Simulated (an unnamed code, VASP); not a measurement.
## NiS in two plane-wave programs

Aim: how closely do two programs agree when they are given the same cell, functional and k mesh? The cell is taken from a series of VASP runs on this material, whose earlier steps may have relaxed, scaled or displaced it; both programs get it as it stands.

Main program and level: unnamed code; plane waves, with VASP 6.6.1 beside it; relaxation of cell and atoms at LDA and band structure at HSE06.

## 1. The starting structure

Symmetry: P6_3/mmc, No. 194, hexagonal system. The conventional cell has a = 3.378 Å, b = 3.378 Å, c = 5.020 Å, α = 90.00°, β = 90.00°, γ = 120.00°. Nearest to Ni lie 6 S at 2.32 Å and 2 Ni at 2.51 Å. Nearest to S lie 6 Ni at 2.32 Å. Farther neighbours and most contacts between anions are not listed.

As a file:

```xyz
4
Lattice="3.3776 0.0000 0.0000 -1.6888 2.9251 0.0000 0.0000 0.0000 5.0200" Properties=species:S:1:pos:R:3 pbc="T T T"
Ni    0.0000    0.0000    2.5100
Ni    0.0000    0.0000    0.0000
S     1.6888    0.9750    3.7650
S     0.0000    1.9500    1.2550
```

## 2. VASP: relaxation of cell and atoms, LDA

The relaxed volume is the usual yardstick between codes: its relative difference is about their pressure difference at one cell divided by the bulk modulus.

Lines of VASP's logs that name or quote its potential files are left out.

INCAR reads:

```
SYSTEM = NiS
PREC = Accurate
ENCUT = 450
EDIFF = 1E-06
NELM = 100
ISMEAR = 0
SIGMA = 0.03
LREAL = .FALSE.
ALGO = Normal
GGA = CA
NBANDS = 24
ISPIN = 2
MAGMOM = 1 -1 0 0
LMAXMIX = 4
LORBIT = 11
LWAVE = .FALSE.
LCHARG = .FALSE.
KPAR = 4
IBRION = 2
NSW = 50
ISIF = 3
EDIFFG = -0.01
```

POSCAR reads:

```
NiS
1.0
    3.3775748998      0.0000000000      0.0000000000
   -1.6887874499      2.9250656664      0.0000000000
    0.0000000000      0.0000000000      5.0199844317
Ni S
2 2
Direct
    0.0000000000      0.0000000000      0.5000000000
    0.0000000000      0.0000000000      0.0000000000
    0.6666666667      0.3333333333      0.7500000000
    0.3333333333      0.6666666667      0.2500000000
```

KPOINTS reads:

```
Automatic mesh
0
Gamma
8 8 4
0 0 0
```

The projector-augmented-wave data sets are Ni and S (LDA family, release 64).

Started as:

```
$ mpirun -np 4 vasp_std
```

Numbers of over 12 decimals in the logs are rounded to 6 here.

The program printed:

```text
[banner, memory and clock lines left out]
running    4 mpi-ranks, on    1 nodes
 distrk:  each k-point on    1 cores,    4 groups
 distr:  one band on    1 cores,    1 groups

 POSCAR found type information on POSCAR NiS
 POSCAR found :  2 types and       4 ions
 LDA part: xc-table for (Slater(with rela. corr.)+CA(PZ))
 , standard interpolation
 POSCAR, INCAR and KPOINTS ok, starting setup
 FFT: planning ... GRIDC
 FFT: planning ... GRID_SOFT
 FFT: planning ... GRID
 WAVECAR not read
 entering main loop
       N       E                     dE             d eps       ncg     rms          rms(c)
DAV:   1     0.197005821175E+03    0.19701E+03   -0.13216E+04  2936   0.143E+03
DAV:   2    -0.939515241393E+01   -0.20640E+03   -0.19222E+03  2992   0.305E+02
DAV:   3    -0.256834920305E+02   -0.16288E+02   -0.15585E+02  3696   0.957E+01
DAV:   4    -0.261808969312E+02   -0.49740E+00   -0.49608E+00  3312   0.170E+01
DAV:   5    -0.261997155381E+02   -0.18819E-01   -0.18814E-01  3976   0.333E+00    0.227E+01
DAV:   6    -0.278112249912E+02   -0.16115E+01   -0.25595E+01  3416   0.987E+01    0.227E+01
DAV:   7    -0.241599227347E+02    0.36513E+01   -0.97364E+00  3352   0.769E+01    0.838E+00
DAV:   8    -0.242313767566E+02   -0.71454E-01   -0.10515E+00  4200   0.856E+00    0.233E+00
DAV:   9    -0.242023149102E+02    0.29062E-01   -0.44094E-02  4056   0.414E+00    0.737E-01
DAV:  10    -0.242012662730E+02    0.10486E-02   -0.10405E-02  4440   0.874E-01    0.376E-01
DAV:  11    -0.242011729112E+02    0.93362E-04   -0.11444E-03  4592   0.607E-01    0.189E-01
DAV:  12    -0.242011219968E+02    0.50914E-04   -0.54998E-04  4480   0.497E-01    0.431E-02
DAV:  13    -0.242011418881E+02   -0.19891E-04   -0.11834E-04  3848   0.106E-01    0.239E-02
DAV:  14    -0.242011415020E+02    0.38610E-06   -0.58434E-06  4232   0.391E-02
   1 F= -.24201142E+02 E0= -.24200357E+02  d E =-.242011E+02  mag=    -0.0000
 curvature:   0.00 expect dE= 0.000E+00 dE for cont linesearch  0.000E+00
 trial: gam= 0.00000 g(F)=  0.846E-49 g(S)=  0.203E-05 ort = 0.000E+00 (trialstep = 0.100E+01)
 search vector abs. value=  0.203E-05
 reached required accuracy - stopping structural energy minimisation
```

Hardware: 4 MPI ranks of Intel Xeon 6975P-C (Granite Rapids), shared host.

From OUTCAR (step 2):

```text
ion  position               nearest neighbor table
   1  0.000  0.000  0.500-   3 2.32   4 2.32   4 2.32   3 2.32   3 2.32   4 2.32   2 2.51   2 2.51

  LATTYP: Found a hexagonal cell.
 ALAT       =     3.3775748998
 C/A-ratio  =     1.4862688706

 Subroutine GETGRP returns: Found 24 space group operations
 (whereof 12 operations were pure point group operations)

The static configuration has the point symmetry D_3d.
 The point group associated with its full space group is D_6h.

 Found     30 irreducible k-points:

   k-points           NKPTS =     30   k-points in BZ     NKDIM =     30   number of bands    NBANDS=     24

   dimension x,y,z NGX =    24 NGY =   24 NGZ =   36
   dimension x,y,z NGXF=    48 NGYF=   48 NGZF=   72

   ENCUT  =  450.0 eV  33.07 Ry    5.75 a.u.   5.84  5.84  8.68*2*pi/ulx,y,z

   NELECT =      32.0000    total number of electrons

 k-points in reciprocal lattice and weights: Automatic mesh
   0.00000000  0.00000000  0.00000000       0.004
   0.12500000  0.00000000  0.00000000       0.023
   0.25000000  0.00000000  0.00000000       0.023
   0.37500000 -0.00000000  0.00000000       0.023
   0.50000000  0.00000000  0.00000000       0.012
   0.12500000  0.12500000  0.00000000       0.023
   0.25000000  0.12500000  0.00000000       0.047
   0.37500000  0.12500000  0.00000000       0.047
   0.25000000  0.25000000  0.00000000       0.023
[...]
0.25000000  0.25000000  0.50000000       0.023
   0.37500000  0.25000000  0.50000000       0.023

 average (electrostatic) potential at core
       1 -81.8789       2 -81.8789       3 -83.5055       4 -83.5055

 E-fermi :   9.7479

 spin component 1
 k-point     1 :       0.0000    0.0000    0.0000
  band No.  band energies     occupation
    ...
     12       7.9575      1.00000
     13       8.1055      1.00000
     14       8.1055      1.00000
     15       9.1224      1.00000
     16       9.4498      1.00000
     17      11.3838      0.00000
     18      11.3838      0.00000
     19      12.9827      0.00000
     20      14.8216      0.00000
     21      16.2339      0.00000
    ...

 k-point     2 :       0.1250    0.0000    0.0000
  band No.  band energies     occupation
    ...
     12       8.0423      1.00000
     13       8.1004      1.00000
     14       8.1377      1.00000
     15       9.3897      1.00000
     16       9.6479      1.00000
     17      10.5845      0.00000
     18      11.2384      0.00000
     19      14.0310      0.00000
     20      15.6909      0.00000
     21      16.1782      0.00000
    ...

 k-point     3 :       0.2500    0.0000    0.0000
  band No.  band energies     occupation
    ...
     12       7.9554      1.00000
     13       8.0951      1.00000
     14       8.0967      1.00000
     15       9.1506      1.00000
     16       9.5846      1.00000
     17      10.3385      0.00000
     18      11.2282      0.00000
     19      14.3957      0.00000
     20      16.0154      0.00000
     21      16.1861      0.00000
    ...

 k-point     4 :       0.3750   -0.0000    0.0000
  band No.  band energies     occupation
    ...
     12       7.7977      1.00000
     13       7.8590      1.00000
     14       8.1120      1.00000
     15       8.6187      1.00000
     16       9.0062      1.00000
     17      10.5092      0.00000
     18      11.4339      0.00000
     19      14.2398      0.00000
     20      15.1123      0.00000
     21      15.2231      0.00000
    ...

 k-point     5 :       0.5000    0.0000    0.0000
  band No.  band energies     occupation
    ...
     12       7.6429      1.00000
     13       7.7675      1.00000
     14       8.1337      1.00000
     15       8.2663      1.00000
     16       8.8963      1.00000
     17      10.4707      0.00000
     18      11.5405      0.00000
     19      14.3410      0.00000
     20      14.4748      0.00000
     21      15.2058      0.00000
    ...

 k-point     6 :       0.1250    0.1250    0.0000
  band No.  band energies     occupation
    ...
     11       7.7413      1.00000
     12       7.9856      1.00000
     13       8.0880      1.00000
     14       8.2038      1.00000
     15       9.2682      1.00000
     16      10.1644      0.00000
     17      10.2668      0.00000
     18      10.5839      0.00000
     19      15.2602      0.00000
     20      15.8274      0.00000
    ...

  Total        0.0072944      0.0072944      0.0078461      0.0000000     -0.0000000      0.0000000
  in kB        0.2356441      0.2356441      0.2534676      0.0000000     -0.0000000      0.0000000
  external PRESSURE =       0.2415853 kB  Pullay stress =       0.0000000 kB

  energy-cutoff  :      450.00
  volume of cell :       49.60
      direct lattice vectors                 reciprocal lattice vectors
     3.377574900  0.000000000  0.000000000     0.296070414  0.170936333  0.000000000
    -1.688787450  2.925065666  0.000000000     0.000000000  0.341872667  0.000000000
     0.000000000  0.000000000  5.019984432     0.000000000  0.000000000  0.199203805

 POSITION                                       TOTAL-FORCE (eV/Angst)
 -----------------------------------------------------------------------------------
      0.00000      0.00000      2.50999         0.000000      0.000000     -0.000000
      0.00000      0.00000      0.00000         0.000000      0.000000     -0.000000
      1.68879      0.97502      3.76499         0.000000     -0.000000      0.000000
     -0.00000      1.95004      1.25500        -0.000000      0.000000     -0.000000
 -----------------------------------------------------------------------------------
    total drift:                               -0.000000      0.000000      0.000000

  FREE ENERGIE OF THE ION-ELECTRON SYSTEM (eV)
  ---------------------------------------------------
  free  energy   TOTEN  =       -24.2011415020 eV

  energy  without entropy=      -24.1995717435  energy(sigma->0) =      -24.20035662

 reached required accuracy - stopping structural energy minimisation

 total charge
# of ion       s       p       d       tot
------------------------------------------
    1        0.432   0.548   8.488   9.468
    2        0.432   0.548   8.488   9.468
    3        1.356   2.294   0.000   3.649
    4        1.356   2.294   0.000   3.649
--------------------------------------------------
tot          3.575   5.683  16.977  26.234

 magnetization (x)
# of ion       s       p       d       tot
------------------------------------------
    1       -0.000   0.000  -0.000  -0.000
    2        0.000  -0.000   0.000   0.000
    3        0.000   0.000   0.000   0.000
    4        0.000   0.000   0.000   0.000
--------------------------------------------------
tot          0.000   0.000   0.000   0.000

[... 1 further part left out ...]
```

CONTCAR:

```
NiS
   1.00000000000000
     3.3775748997999999    0.0000000000000000    0.0000000000000000
    -1.6887874499000000    2.9250656664000001    0.0000000000000000
     0.0000000000000000    0.0000000000000000    5.0199844317000002
  Ni              S
     2     2
Direct
     0.0000000000000000    0.0000000000000000    0.5000000000000000
     0.0000000000000000    0.0000000000000000    0.0000000000000000
     0.6666666667000030    0.3333333332999970    0.7500000000000000
     0.3333333332999970    0.6666666667000030    0.2500000000000000
```

The moments of VASP's start collapse, so its state is non-magnetic. The k-mesh is coarse for a metal.

(Continued in part 2 of 3.)

[Lines on the potential files, build, host, timing and source positions are cut from VASP's logs without a mark.]

[Logs are printed without paths, hosts, clocks, repeated set-up lines and the standing remarks that a program may print on its own settings, such as how far it seeks lower states.]

[Hosts, paths, dates, database ids (printed as entryN), source tags and the programs' standing remarks are cut or masked in the printed files.]
